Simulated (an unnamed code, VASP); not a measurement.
## Al7GaH24 (a cell with a defect) in VASP and in the unnamed code

```xyz
32
Lattice="-4.4309 -2.5582 3.9248 4.4309 -2.5582 3.9248 0.0000 5.1164 3.9248" Properties=species:S:1:pos:R:3 pbc="T T T"
Ga    0.0000    0.0000    0.0000
Al    0.0000   -2.5582    3.9248
Al   -2.2154    1.2791    3.9248
Al    2.2154    1.2791    3.9248
Al    0.0000    0.0000    5.8872
Al    0.0000    2.5582    1.9624
Al    2.2154   -1.2791    1.9624
Al   -2.2154   -1.2791    1.9624
H     0.5672    1.2791    6.8684
H    -3.8637    1.2791    6.8684
H    -1.6483   -2.5582    6.8684
H    -1.6483    0.0000    2.9436
H    -1.3913   -0.1484    6.8684
H     3.0396   -0.1484    6.8684
H     0.8241   -1.4275    2.9436
H     0.8241   -3.9856    6.8684
H     0.8241   -1.1307    6.8684
H     0.8241    1.4275    2.9436
H     3.0396    2.7066    6.8684
H    -1.3913    2.7066    6.8684
H    -0.5672   -1.2791    4.9060
H     3.8637   -1.2791    4.9060
H     1.6483    2.5582    4.9060
H     1.6483    0.0000    8.8308
H     1.3913    0.1484    4.9060
H    -3.0396    0.1484    4.9060
H    -0.8241    1.4275    8.8308
H    -0.8241    3.9856    4.9060
H    -0.8241    1.1307    4.9060
H    -0.8241   -1.4275    8.8308
H    -3.0396   -2.7066    4.9060
H     1.3913   -2.7066    4.9060
```

Alike in both runs: task electric field gradients; functional PBE; k mesh 3 × 3 × 3; occupations fermi-dirac, width 0.01 eV; no spin polarisation.

|  | VASP | unnamed code |
| --- | --- | --- |
| version | VASP 6.6.1 | unnamed code |
| potentials or method | VASP PAW PBE potentials, release 64 (Ga_d, Al, H) | plane-wave PAW, scalar-relativistic |
| plane-wave cutoff (eV) | 520 | 420 |
| valence electrons in the cell | 58 | 58 |

|  | VASP | unnamed code | unnamed code less VASP |
| --- | --- | --- | --- |
| gap on the k mesh at the Fermi level (eV) | 1.69 | 1.70 | +0.012 |
| pressure (GPa) | 2.4 | 2.6 | +0.20 |
| largest component of the traceless stress (GPa) | 0.26 | 0.27 | +0.013 |
| rms of the force components (eV/Å) | 0.043 | 0.043 | -0.0002 |
| Vzz of the field gradient on the site that differs most (V/Å²) | 0.1 | -0.3 | -0.40 |

Atom by atom the forces differ by 0.001 eV/Å (rms over components). The functional is the same, so the differences come from potentials, cutoffs and numerics.

How long it took:

|  | VASP | unnamed code |
| --- | --- | --- |
| wall time | not given | 12 s |
| run on | 1 core | 1 thread |
| processor | Intel Xeon Platinum 8488C (Sapphire Rapids) | Arm Neoverse V2 |
| launch command | `mpirun -np 1 vasp_std > vasp.out` | `dft run input.yaml --threads 1 --pin off --max-ram 2560MiB --backend cpu --events-out ev --progress --plain --runs-dir out` |

Each time is that of a single run on a shared host, so it is rough. A time includes anything else that the run computed. The unnamed code was a development build.
